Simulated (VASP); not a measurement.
# Ba3ZnN2O (P4/mmm) in VASP: single point with PBEsol

Aim: the single point of Ba3ZnN2O with PBEsol.

Everything below comes from runs of VASP 6.6.1. Logs are shortened: lines on timing, memory, paths and dates and some standing lists are left out, and cuts for length are marked.

## 1. The cell of the first run

It takes space group P4/mmm (No. 123, tetragonal). The conventional cell has a = 4.150 Å, b = 4.150 Å, c = 9.293 Å, α = 90.00°, β = 90.00°, γ = 90.00°. Ba (site symmetry 4mm) has 1 O at 2.62 Å and 4 N at 2.94 Å and 4 Zn at 3.57 Å within 3.6 Å. Ba (site symmetry 4/mmm) has 2 N at 2.79 Å and 4 O at 2.93 Å within 3.7 Å. Within 2.5 Å of Zn (site symmetry 4/mmm) lie 2 N at 1.85 Å. N (site symmetry 4mm) has 1 Zn at 1.85 Å within 2.5 Å. O (site symmetry 4/mmm) has 6 Ba at 2.62 to 2.93 Å within 3.5 Å.

## 2. Single point, PBEsol

INCAR

```
PREC = Accurate ; ENCUT = 600
EDIFF = 1E-6 ; ISMEAR = -1
SIGMA = 0.02 ; LREAL = F
LASPH = T ; NELM = 120
ALGO = Normal ; ISIF = 2
LWAVE = F ; LCHARG = F
GGA = PS ; NBANDS = 38
GGA_COMPAT = F
```

KPOINTS

```
Automatic mesh
0
Gamma
  6 6 2
```

POSCAR

```
Ba3ZnN2O
1.0
    4.1497670000      0.0000000000      0.0000000000
    0.0000000000      4.1497670000      0.0000000000
    0.0000000000      0.0000000000      9.2928310000
Ba Zn N O
3 1 2 1
Direct
    0.0000000000      0.0000000000      0.2178850000
    0.0000000000      0.0000000000      0.7821150000
    0.5000000000      0.5000000000      0.5000000000
    0.5000000000      0.5000000000      0.0000000000
    0.5000000000      0.5000000000      0.8005400000
    0.5000000000      0.5000000000      0.1994600000
    0.0000000000      0.0000000000      0.5000000000
```

Potentials or basis: VASP PAW PBE potentials, release 64 (Ba_sv, Zn, N, O).

Started as:

```console
$ cat potpaw_PBE.64/Ba_sv/POTCAR potpaw_PBE.64/Zn/POTCAR potpaw_PBE.64/N/POTCAR potpaw_PBE.64/O/POTCAR > POTCAR
$ mpirun -np 1 vasp_std > vasp.out
```

OUTCAR:

```text
PREC = Accurate
   ENCUT = 600
   EDIFF = 1E-6
   ISMEAR = -1
   LREAL = F
   LASPH = T
   NELM = 120
   ISIF = 2
   GGA = PS

 ion  position               nearest neighbor table
   1  0.000  0.000  0.218-   7 2.62   6 2.94   6 2.94   6 2.94   6 2.94   4 3.57   4 3.57   4 3.57
                             4 3.57   3 3.93   3 3.93   3 3.93   3 3.93   2 4.05
   2  0.000  0.000  0.782-   7 2.62   5 2.94   5 2.94   5 2.94   5 2.94   4 3.57   4 3.57   4 3.57
                             4 3.57   3 3.93   3 3.93   3 3.93   3 3.93   1 4.05
   3  0.500  0.500  0.500-   5 2.79   6 2.79   7 2.93   7 2.93   7 2.93   7 2.93   2 3.93   2 3.93
                             1 3.93   2 3.93   1 3.93   1 3.93   2 3.93   1 3.93
   4  0.500  0.500  0.000-   5 1.85   6 1.85   1 3.57   2 3.57   1 3.57   2 3.57   1 3.57   2 3.57
                             1 3.57   2 3.57
   5  0.500  0.500  0.801-   4 1.85   3 2.79   2 2.94   2 2.94   2 2.94   2 2.94
   6  0.500  0.500  0.199-   4 1.85   3 2.79   1 2.94   1 2.94   1 2.94   1 2.94
   7  0.000  0.000  0.500-   1 2.62   2 2.62   3 2.93   3 2.93   3 2.93   3 2.93

  LATTYP: Found a simple tetragonal cell.
 ALAT       =     4.1497670000
 C/A-ratio  =     2.2393621136

  Lattice vectors:

 A1 = (   4.1497670000,   0.0000000000,   0.0000000000)
 A2 = (   0.0000000000,   4.1497670000,   0.0000000000)
 A3 = (   0.0000000000,   0.0000000000,   9.2928310000)

Analysis of symmetry for initial positions (statically):
=====================================================================
 Subroutine PRICEL returns:
 Original cell was already a primitive cell.

 Routine SETGRP: Setting up the symmetry group for a
 simple tetragonal supercell.

 Subroutine GETGRP returns: Found 16 space group operations
 (whereof 16 operations were pure point group operations)
 out of a pool of 16 trial point group operations.

The static configuration has the point symmetry D_4h.

Analysis of symmetry for dynamics (positions and initial velocities):
=====================================================================
 Subroutine PRICEL returns:
 Original cell was already a primitive cell.

 Routine SETGRP: Setting up the symmetry group for a
 simple tetragonal supercell.

 Subroutine GETGRP returns: Found 16 space group operations
 (whereof 16 operations were pure point group operations)
 out of a pool of 16 trial point group operations.

The dynamic configuration has the point symmetry D_4h.

 Subroutine INISYM returns: Found 16 space group operations
 (whereof 16 operations are pure point group operations),
 and found     1 'primitive' translations

----------------------------------------------------------------------------------------

                                     Primitive cell

  volume of cell :     160.0278

  direct lattice vectors                    reciprocal lattice vectors
     4.149767000  0.000000000  0.000000000     0.240977385  0.000000000  0.000000000
     0.000000000  4.149767000  0.000000000     0.000000000  0.240977385  0.000000000
     0.000000000  0.000000000  9.292831000     0.000000000  0.000000000  0.107609834

  length of vectors
     4.149767000  4.149767000  9.292831000     0.240977385  0.240977385  0.107609834

  position of ions in fractional coordinates (direct lattice)
     0.000000000  0.000000000  0.217885000
     0.000000000  0.000000000  0.782115000
     0.500000000  0.500000000  0.500000000
     0.500000000  0.500000000  0.000000000
     0.500000000  0.500000000  0.800540000
     0.500000000  0.500000000  0.199460000
     0.000000000  0.000000000  0.500000000

  ion indices of the primitive-cell ions
   primitive index   ion index
                 1           1
                 2           2
                 3           3
                 4           4
                 5           5
                 6           6
                 7           7

----------------------------------------------------------------------------------------

 KPOINTS: Automatic mesh

Automatic generation of k-mesh.
 Grid dimensions read from file:
 generate k-points for:    6    6    2

 Generating k-lattice:

  Cartesian coordinates                     Fractional coordinates (reciprocal lattice)
     0.040162897  0.000000000  0.000000000     0.166666667  0.000000000  0.000000000
     0.000000000  0.040162897  0.000000000     0.000000000  0.166666667  0.000000000
     0.000000000  0.000000000  0.053804917     0.000000000  0.000000000  0.500000000

  Length of vectors
     0.040162897  0.040162897  0.053804917

  Shift w.r.t. Gamma in fractional coordinates (k-lattice)
     0.000000000  0.000000000  0.000000000

 Subroutine IBZKPT returns following result:
 ===========================================

 Found     20 irreducible k-points:

 Following reciprocal coordinates:
            Coordinates               Weight
  0.000000  0.000000  0.000000      1.000000
  0.166667  0.000000  0.000000      4.000000
  0.333333  0.000000  0.000000      4.000000
  0.500000  0.000000  0.000000      2.000000
  0.166667  0.166667  0.000000      4.000000
  0.333333  0.166667  0.000000      8.000000
[... 12 lines left out ...]
  0.500000  0.333333  0.500000      4.000000
  0.500000  0.500000  0.500000      1.000000
   k-points           NKPTS =     20   k-points in BZ     NKDIM =     20   number of bands    NBANDS=     38
   number of dos      NEDOS =    301   number of ions     NIONS =      7
   total plane-waves  NPLWV = 103680
   dimension x,y,z NGX =    36 NGY =   36 NGZ =   80
   dimension x,y,z NGXF=    72 NGYF=   72 NGZF=  160
   ions per type =               3   1   2   1
   NGX,Y,Z   is equivalent  to a cutoff of  14.42, 14.42, 14.31 a.u.
   NGXF,Y,Z  is equivalent  to a cutoff of  28.84, 28.84, 28.62 a.u.
 SYSTEM =  unknown system
   PREC   = accura    normal or accurate (medium, high low for compatibility)
   ISTART =      0    job   : 0-new  1-cont  2-samecut
   ICHARG =      2    charge: 1-file 2-atom 10-const
   ISPIN  =      1    spin polarized calculation?
   LNONCOLLINEAR =      F non collinear calculations
   LSORBIT =      F    spin-orbit coupling
   LASPH  =      T    aspherical Exc in radial PAW
   ENCUT  =  600.0 eV  44.10 Ry    6.64 a.u.   8.29  8.29 18.56*2*pi/ulx,y,z
   NELM   =    120;   NELMIN=  2; NELMDL= -5     # of ELM steps
   EDIFF  = 0.1E-05   stopping-criterion for ELM
   LREAL  =      F    real-space projection
   EDIFFG = 0.1E-04   stopping-criterion for IOM
   NSW    =      0    number of steps for IOM
   IBRION =     -1    ionic relax: 0-MD 1-quasi-New 2-CG
   NFREE  =      0    steps in history (QN), initial steepest desc. (CG)
   ISIF   =      2    stress and relaxation
   ISYM   =      2    0-nonsym 1-usesym 2-fastsym
   POTIM  = 0.5000    time-step for ionic-motion
   TEBEG  =    0.0;   TEEND  =   0.0 temperature during run
   PSTRESS=    0.0 pullay stress
   NELECT =      58.0000    total number of electrons
   NUPDOWN=      -1.0000    fix difference up-down
   EMIN   =  10.00;   EMAX   =-10.00  energy-range for DOS
   EFERMI =   0.00;   METHOD = LEGACY
   ISMEAR =    -1;   SIGMA  =   0.02  broadening in eV -4-tet -1-fermi 0-gaus
   EFERMI_NEDOS =   21; number of points for ismear=-14 and -15
   IALGO  =     38    algorithm
   IMIX   =      4    mixing-type and parameters
     AMIX     =   0.40;   BMIX     =  1.00
     AMIX_MAG =   1.60;   BMIX_MAG =  1.00
  volume/ion in A,a.u.               =      22.86       154.27
  Fermi-wavevector in a.u.,A,eV,Ry     =   1.167219  2.205724 18.536579  1.362400
  Thomas-Fermi vector in A             =   2.303722
   LORBIT       =      0    0 simple, 1 ext, 2 COOP (PROOUT), +10 PAW based schemes
   GGA     = PS    functional components
   LHFCALC =     F    Hartree Fock is set to
   AEXX    =    0.0000 exact exchange contribution
   IVDW    =     0    specifies the selected vdW correction
   LEPSILON=     F    determine dielectric tensor
   LRPA    =     F    only Hartree local field effects (RPA)
 non-spin polarized calculation
  energy-cutoff  :      600.00
  volume of cell :      160.03
 maximum number of plane-waves:      5374
 NGX is ok and might be reduce to    36
   NGX = 17   NGY = 17   NGZ = 37

 number of electron      58.0000008 magnetization

 Free energy of the ion-electron system (eV)
  ---------------------------------------------------
  ext. energy  EPLUGINS =         0.00000000
  ---------------------------------------------------
  free energy    TOTEN  =       -37.73597064 eV

  energy without entropy =      -37.73596772  energy(sigma->0) =      -37.73596918

 E-fermi :   2.6602     XC(G=0):  -9.5492

 val. band max:        2.4809507007   @ k =   0.0000   0.0000   0.5000
 cond. band min:       2.8388947821   @ k =   0.5000   0.5000   0.5000
 fundamental gap:      0.3579440814
 Fermi energy:         2.6601781447

 k-point     1 :       0.0000    0.0000    0.0000
  band No.  band energies     occupation
      1     -25.0216      2.00000
      2     -24.5365      2.00000
      3     -24.5283      2.00000
      4     -14.3903      2.00000
      5     -10.8731      2.00000
      6     -10.4044      2.00000
[... 30 lines left out ...]
     37       6.0718      0.00000
     38       6.0718      0.00000

 k-point     2 :       0.1667    0.0000    0.0000
  band No.  band energies     occupation
      1     -25.0052      2.00000
      2     -24.5317      2.00000
      3     -24.5179      2.00000
      4     -14.4453      2.00000
      5     -11.0007      2.00000
      6     -10.7268      2.00000
[... 30 lines left out ...]
     37       6.1477      0.00000
     38       6.2497      0.00000
[... 695 lines left out ...]
     37       6.9992      0.00000
     38       7.5498      0.00000

 k-point    20 :       0.5000    0.5000    0.5000
  band No.  band energies     occupation
      1     -24.9159      2.00000
      2     -24.4743      2.00000
      3     -24.4551      2.00000
      4     -14.4042      2.00000
      5     -10.9254      2.00000
      6     -10.7207      2.00000
[... 30 lines left out ...]
     37       6.5948      0.00000
     38       7.0452      0.00000

------------------------ aborting loop because EDIFF is reached ----------------------------------------

  FORCE on cell =-STRESS in cart. coord.  units (eV):
  Direction    XX          YY          ZZ          XY          YZ          ZX
  --------------------------------------------------------------------------------------
  -------------------------------------------------------------------------------------
  Total       -2.5625745     -2.5625745     -3.6898615      0.0000000      0.0000000      0.0000000
  in kB      -25.6561577    -25.6561577    -36.9424069      0.0000000      0.0000000      0.0000000
  external PRESSURE =     -29.4182408 kB  Pullay stress =       0.0000000 kB

 VOLUME and BASIS-vectors are now :
 -----------------------------------------------------------------------------
  energy-cutoff  :      600.00
  volume of cell :      160.03
      direct lattice vectors                 reciprocal lattice vectors
     4.149767000  0.000000000  0.000000000     0.240977385  0.000000000  0.000000000
     0.000000000  4.149767000  0.000000000     0.000000000  0.240977385  0.000000000
     0.000000000  0.000000000  9.292831000     0.000000000  0.000000000  0.107609834

 POSITION                                       TOTAL-FORCE (eV/Angst)
 -----------------------------------------------------------------------------------
      0.00000      0.00000      2.02477        -0.000000     -0.000000      0.098681
      0.00000      0.00000      7.26806        -0.000000     -0.000000     -0.098681
      2.07488      2.07488      4.64642         0.000000     -0.000000     -0.000000
      2.07488      2.07488      0.00000         0.000000     -0.000000     -0.000000
      2.07488      2.07488      7.43928         0.000000     -0.000000      0.258924
      2.07488      2.07488      1.85355         0.000000      0.000000     -0.258924
      0.00000      0.00000      4.64642         0.000000     -0.000000     -0.000000
 -----------------------------------------------------------------------------------
    total drift:                                0.000000      0.000000     -0.000000

  FREE ENERGIE OF THE ION-ELECTRON SYSTEM (eV)
  ---------------------------------------------------
  free  energy   TOTEN  =       -37.7359706446 eV

  energy  without entropy=      -37.7359677193  energy(sigma->0) =      -37.73596918
```

It took 2.3 min on 1 thread of AMD EPYC 7R13 (Zen 3), shared host; peak memory 0.38 GiB.

What came out:

```
Free energy            : -37.7360 eV
Pressure               : -2.9 GPa
Largest force          : 0.259 eV/Å
Band gap on the k mesh : 0.36 eV (least direct gap 0.43 eV)
```

Forces on the atoms (eV/Å):
```
Ba   0.000  0.000  0.099
Ba   0.000  0.000 -0.099
Ba   0.000  0.000  0.000
Zn   0.000  0.000  0.000
N    0.000  0.000  0.259
N    0.000  0.000 -0.259
O    0.000  0.000  0.000
```

Stress tensor (GPa, compression positive):
```
-2.57  0.00  0.00
 0.00 -2.57  0.00
 0.00  0.00 -3.69
```

Caveat: semilocal functionals underestimate gaps, and a narrow one can read as zero; the PAW data sets were made with another functional, which shifts forces and pressure a little; spin-orbit coupling is left out, which moves the levels of the heavy elements.
